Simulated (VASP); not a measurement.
# K2LiAlF6 (Fm-3m) in VASP: relaxation of cell and atoms with PBEsol

Aim: the relaxation of cell and atoms of K2LiAlF6 with PBEsol.

All numbers are computed with VASP 6.6.1; they aren't measurements. Logs are shortened: lines on timing, memory, paths and dates and some standing lists are left out, and cuts for length are marked.

## (1) The crystal as given

It takes space group Fm-3m (No. 225, cubic). The conventional cell has a = 7.842 Å, b = 7.842 Å, c = 7.842 Å, α = 90.00°, β = 90.00°, γ = 90.00°. K (site symmetry -43m) has 12 F at 2.78 Å as nearest neighbours. Around Li (site symmetry m-3m) lie 6 F at 2.11 Å. Around Al (site symmetry m-3m) lie 6 F at 1.81 Å. Around F (site symmetry 4mm) lie 1 Al at 1.81 Å.

## (2) Relaxation of cell and atoms, PBEsol

File INCAR:

```
PREC = Accurate
ENCUT = 600
EDIFF = 1E-7
ISMEAR = 0
SIGMA = 0.02
LREAL = F
LASPH = T
NELM = 100
ALGO = Normal
ISIF = 3
LWAVE = F
LCHARG = F
GGA = PS
IBRION = 2
NSW = 80
EDIFFG = -0.004
```

File KPOINTS:

```
regular mesh
0
Gamma
  6 6 6
```

File POSCAR:

```
K2LiAlF6
1.0
    0.0000000000      3.9210000000      3.9210000000
    3.9210000000      0.0000000000      3.9210000000
    3.9210000000      3.9210000000      0.0000000000
K Li Al F
2 1 1 6
Direct
    0.2500000000      0.2500000000      0.2500000000
    0.7500000000      0.7500000000      0.7500000000
    0.5000000000      0.5000000000      0.5000000000
    0.0000000000      0.0000000000      0.0000000000
    0.7689000000      0.2311000000      0.2311000000
    0.2311000000      0.7689000000      0.2311000000
    0.2311000000      0.7689000000      0.7689000000
    0.7689000000      0.2311000000      0.7689000000
    0.2311000000      0.2311000000      0.7689000000
    0.7689000000      0.7689000000      0.2311000000
```

Potentials or basis: VASP PAW PBE potentials, release 64 (K_sv, Li_sv, Al, F).

Command:

```console
$ cat potpaw_PBE.64/K_sv/POTCAR potpaw_PBE.64/Li_sv/POTCAR potpaw_PBE.64/Al/POTCAR potpaw_PBE.64/F/POTCAR > POTCAR
$ mpirun -np 1 vasp_std > vasp.out
```

OUTCAR:

```text
PREC = Accurate
   ENCUT = 600
   EDIFF = 1E-7
   ISMEAR = 0
   LREAL = F
   LASPH = T
   NELM = 100
   ISIF = 3
   GGA = PS
   IBRION = 2
   NSW = 80
   EDIFFG = -0.004

 ion  position               nearest neighbor table
   1  0.250  0.250  0.250-   8 2.78  10 2.78   7 2.78  10 2.78   7 2.78   8 2.78   5 2.78   6 2.78
                             9 2.78   5 2.78   6 2.78   9 2.78   4 3.40   4 3.40   4 3.40   4 3.40
   2  0.750  0.750  0.750-   7 2.78   8 2.78  10 2.78   5 2.78   6 2.78   5 2.78   9 2.78   6 2.78
                             9 2.78   8 2.78   7 2.78  10 2.78   4 3.40   4 3.40   4 3.40   4 3.40
   3  0.500  0.500  0.500-   5 2.11   6 2.11   7 2.11   8 2.11   9 2.11  10 2.11
   4  0.000  0.000  0.000-   5 1.81   6 1.81   7 1.81   8 1.81   9 1.81  10 1.81   1 3.40   2 3.40
                             2 3.40   2 3.40   2 3.40   1 3.40   1 3.40   1 3.40
   5  0.769  0.231  0.231-   4 1.81   3 2.11   1 2.78   2 2.78   2 2.78   1 2.78
   6  0.231  0.769  0.231-   4 1.81   3 2.11   1 2.78   2 2.78   2 2.78   1 2.78
   7  0.231  0.769  0.769-   4 1.81   3 2.11   2 2.78   1 2.78   1 2.78   2 2.78
   8  0.769  0.231  0.769-   4 1.81   3 2.11   2 2.78   1 2.78   1 2.78   2 2.78
   9  0.231  0.231  0.769-   4 1.81   3 2.11   1 2.78   2 2.78   2 2.78   1 2.78
  10  0.769  0.769  0.231-   4 1.81   3 2.11   2 2.78   1 2.78   1 2.78   2 2.78

  LATTYP: Found a face centered cubic cell.
 ALAT       =     7.8420000000

  Lattice vectors:

 A1 = (   0.0000000000,   3.9210000000,   3.9210000000)
 A2 = (   3.9210000000,   0.0000000000,   3.9210000000)
 A3 = (   3.9210000000,   3.9210000000,   0.0000000000)

Analysis of symmetry for initial positions (statically):
=====================================================================
 Subroutine PRICEL returns:
 Original cell was already a primitive cell.

 Routine SETGRP: Setting up the symmetry group for a
 face centered cubic supercell.

 Subroutine GETGRP returns: Found 48 space group operations
 (whereof 48 operations were pure point group operations)
 out of a pool of 48 trial point group operations.

The static configuration has the point symmetry O_h .

Analysis of symmetry for dynamics (positions and initial velocities):
=====================================================================
 Subroutine PRICEL returns:
 Original cell was already a primitive cell.

 Routine SETGRP: Setting up the symmetry group for a
 face centered cubic supercell.

 Subroutine GETGRP returns: Found 48 space group operations
 (whereof 48 operations were pure point group operations)
 out of a pool of 48 trial point group operations.

The dynamic configuration has the point symmetry O_h .

 Subroutine INISYM returns: Found 48 space group operations
 (whereof 48 operations are pure point group operations),
 and found     1 'primitive' translations

----------------------------------------------------------------------------------------

[... 114 lines left out ...]
   ISMEAR =     0;   SIGMA  =   0.02  broadening in eV -4-tet -1-fermi 0-gaus
   EFERMI_NEDOS =   21; number of points for ismear=-14 and -15
   IALGO  =     38    algorithm
   IMIX   =      4    mixing-type and parameters
     AMIX     =   0.40;   BMIX     =  1.00
     AMIX_MAG =   1.60;   BMIX_MAG =  1.00
  volume/ion in A,a.u.               =      12.06        81.36
  Fermi-wavevector in a.u.,A,eV,Ry     =   1.339212  2.530744 24.401893  1.793489
  Thomas-Fermi vector in A             =   2.467622
   LORBIT       =      0    0 simple, 1 ext, 2 COOP (PROOUT), +10 PAW based schemes
   GGA     = PS    functional components
   LHFCALC =     F    Hartree Fock is set to
   AEXX    =    0.0000 exact exchange contribution
   IVDW    =     0    specifies the selected vdW correction
   LEPSILON=     F    determine dielectric tensor
   LRPA    =     F    only Hartree local field effects (RPA)
 conjugate gradient relaxation of ions
 non-spin polarized calculation
 Gauss-broadening in eV      SIGMA  =   0.02
  energy-cutoff  :      600.00
  volume of cell :      120.56
 maximum number of plane-waves:      4044
 NGX is ok and might be reduce to    48
   NGX = 23   NGY = 23   NGZ = 23

--------------------------------------- Ionic step        1  -------------------------------------------

 number of electron      66.0000012 magnetization

 Free energy of the ion-electron system (eV)
  ---------------------------------------------------
  ext. energy  EPLUGINS =         0.00000000
  ---------------------------------------------------
  free energy    TOTEN  =       -52.35989232 eV

  energy without entropy =      -52.35989232  energy(sigma->0) =      -52.35989232

------------------------ aborting loop because EDIFF is reached ----------------------------------------

  FORCE on cell =-STRESS in cart. coord.  units (eV):
  Direction    XX          YY          ZZ          XY          YZ          ZX
  --------------------------------------------------------------------------------------
  -------------------------------------------------------------------------------------
  Total        0.5720874      0.5720874      0.5720874      0.0000000     -0.0000000      0.0000000
  in kB        7.6024296      7.6024296      7.6024296      0.0000000     -0.0000000      0.0000000
  external PRESSURE =       7.6024296 kB  Pullay stress =       0.0000000 kB
[... 119 lines left out ...]
--------------------------------------- Ionic step        4  -------------------------------------------

 number of electron      65.9999981 magnetization

 E-fermi :  -1.2883     XC(G=0):  -9.9771

 val. band max:       -1.3739354893   @ k =   0.0000   0.0000   0.0000
 cond. band min:       6.2735317085   @ k =   0.0000   0.0000   0.0000
 fundamental gap:      7.6474671978
 Fermi energy:        -1.2883318173

 k-point     1 :       0.0000    0.0000    0.0000
  band No.  band energies     occupation
      1     -42.1909      2.00000
      2     -26.6702      2.00000
      3     -26.5830      2.00000
      4     -21.8970      2.00000
      5     -21.2178      2.00000
      6     -21.2178      2.00000
[... 748 lines left out ...]
--------------------------------------- Ionic step        6  -------------------------------------------

 number of electron      65.9999969 magnetization

 Free energy of the ion-electron system (eV)
  ---------------------------------------------------
  ext. energy  EPLUGINS =         0.00000000
  ---------------------------------------------------
  free energy    TOTEN  =       -52.37630186 eV

  energy without entropy =      -52.37630186  energy(sigma->0) =      -52.37630186

 E-fermi :  -1.2239     XC(G=0): -10.0198

 val. band max:       -1.3338273560   @ k =   0.0000   0.0000   0.0000
 cond. band min:       6.3643884642   @ k =   0.0000   0.0000   0.0000
 fundamental gap:      7.6982158203
 Fermi energy:        -1.2238590461

 k-point     1 :       0.0000    0.0000    0.0000
  band No.  band energies     occupation
      1     -42.0964      2.00000
      2     -26.6108      2.00000
      3     -26.5198      2.00000
      4     -21.8671      2.00000
      5     -21.1868      2.00000
      6     -21.1868      2.00000
[... 698 lines left out ...]
  FREE ENERGIE OF THE ION-ELECTRON SYSTEM (eV)
  ---------------------------------------------------
  free  energy   TOTEN  =       -52.3763018607 eV

  energy  without entropy=      -52.3763018607  energy(sigma->0) =      -52.37630186

 reached required accuracy - stopping structural energy minimisation
```

OSZICAR:

```text
N       E                     dE             d eps       ncg     rms          rms(c)
DAV:   1     0.628355043550E+03    0.62836E+03   -0.38715E+04  1248   0.187E+03
DAV:   2    -0.145745539502E+02   -0.64293E+03   -0.62906E+03  1564   0.481E+02
DAV:   3    -0.516277308949E+02   -0.37053E+02   -0.36929E+02  1480   0.114E+02
[... 64 lines left out ...]
DAV:   5    -0.523763033613E+02    0.86092E-06   -0.85091E-06  1698   0.174E-02    0.443E-03
DAV:   6    -0.523763024839E+02    0.87745E-06   -0.32306E-06  1705   0.986E-03    0.182E-03
DAV:   7    -0.523763020856E+02    0.39831E-06   -0.30001E-07  1372   0.222E-03    0.790E-04
DAV:   8    -0.523763019218E+02    0.16381E-06   -0.18373E-08   743   0.847E-04    0.232E-04
DAV:   9    -0.523763018607E+02    0.61088E-07   -0.61732E-09   673   0.397E-04
   6 F= -.52376302E+02 E0= -.52376302E+02  d E =-.330477E-02
```

It took 12 min on 1 thread of Intel Xeon Platinum 8259CL at 2.50GHz (Skylake/Cascade Lake), shared host; peak memory 0.37 GiB.

Results:

```yaml
Free_energy: -52.3763 eV
Relaxed_volume: 11.98 Å³/atom
Relaxed_cell: a = 5.533 Å, b = 5.533 Å, c = 5.533 Å, α = 60.00°, β = 60.00°, γ = 60.00°
Space_group_after_relaxing_to_0.05_Å: Fm-3m (No. 225)
Energy_gained_by_relaxing: 1.6 meV/atom
Ionic_steps: 6
Pressure_after_relaxing: 0.0 GPa
Band_gap_on_the_k_mesh: 7.70 eV, direct
```

Step by step:
```csv
step,energy change (eV),largest force (eV/Å),pressure (GPa),volume (Å³)
1,0.0000,0.3254,0.76,120.56
2,-0.0117,0.0569,-0.94,121.57
3,-0.0131,0.0354,-0.53,121.31
4,-0.0152,0.0214,-0.33,120.71
5,-0.0164,0.0046,0.06,119.63
6,-0.0164,0.0003,0.00,119.80
```

Final structure:
```
CELL_PARAMETERS angstrom
0.00000 3.91268 3.91268
3.91268 0.00000 3.91268
3.91268 3.91268 0.00000
ATOMIC_POSITIONS crystal
K 0.25000 0.25000 0.25000
K 0.75000 0.75000 0.75000
Li 0.50000 0.50000 0.50000
Al 0.00000 0.00000 0.00000
F 0.76650 0.23350 0.23350
F 0.23350 0.76650 0.23350
F 0.23350 0.76650 0.76650
F 0.76650 0.23350 0.76650
F 0.23350 0.23350 0.76650
F 0.76650 0.76650 0.23350
```

Levels at points of the mesh, in eV from the valence-band top:
```tsv
k point	band 31	band 32	band 33	band 34	band 35	band 36
(0.00, 0.00, 0.00)	0.00	0.00	0.00	7.70	10.18	10.18
(0.50, 0.00, 0.00)	-0.27	-0.27	-0.22	9.62	10.22	11.38
(0.50, 0.50, 0.00)	-0.60	-0.60	-0.02	10.35	10.83	11.26
```

Caveat: the cutoff is under 1.25 times the usual one of these potentials, so pressure, stress and relaxed cells hold a basis-set (Pulay) error; the PAW data sets were made with another functional, which shifts forces and pressure a little.
